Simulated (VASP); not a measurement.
A run of VASP 6.6.1:

INCAR

```
PREC     = Accurate       # precision mode
ENCUT    = 520            # plane-wave cutoff, eV
EDIFF    = 1E-6           # SCF threshold, eV
ISMEAR   = -1             # smearing method
SIGMA    = 0.05           # smearing width, eV
LREAL    = False          # projectors in reciprocal space
LASPH    = True           # aspherical terms in the spheres
NELM     = 100            # most SCF steps
ALGO     = Normal         # electronic algorithm
ISIF     = 2              # what is computed and relaxed
LWAVE    = False          # write WAVECAR
LCHARG   = False          # write CHGCAR
GGA      = PE             # functional
NBANDS   = 15             # bands
```

Contents of KPOINTS:

```
regular mesh
0
Gamma
  10 10 10
```

POSCAR

```
LaP
1.0
    0.0000000000      3.0125000000      3.0125000000
    3.0125000000      0.0000000000      3.0125000000
    3.0125000000      3.0125000000      0.0000000000
La P
1 1
Direct
    0.0000000000      0.0000000000      0.0000000000
    0.5000000000      0.5000000000      0.5000000000
```

Potentials or basis: VASP PAW PBE potentials, release 64 (La, P).

The run is started by

```sh
$ cat potpaw_PBE.64/La/POTCAR potpaw_PBE.64/P/POTCAR > POTCAR
$ mpirun -np 1 vasp_std > vasp.out
```

Hardware: 1 thread of AMD EPYC 7R13 Processor (Zen 3) (shared host).

How long does it take, and how much memory?

Wall time 52 s on 1 thread of AMD EPYC 7R13 Processor (Zen 3), with other jobs on the host, peak memory 0.18 GiB. Counts: scf iterations 13, k points 47.
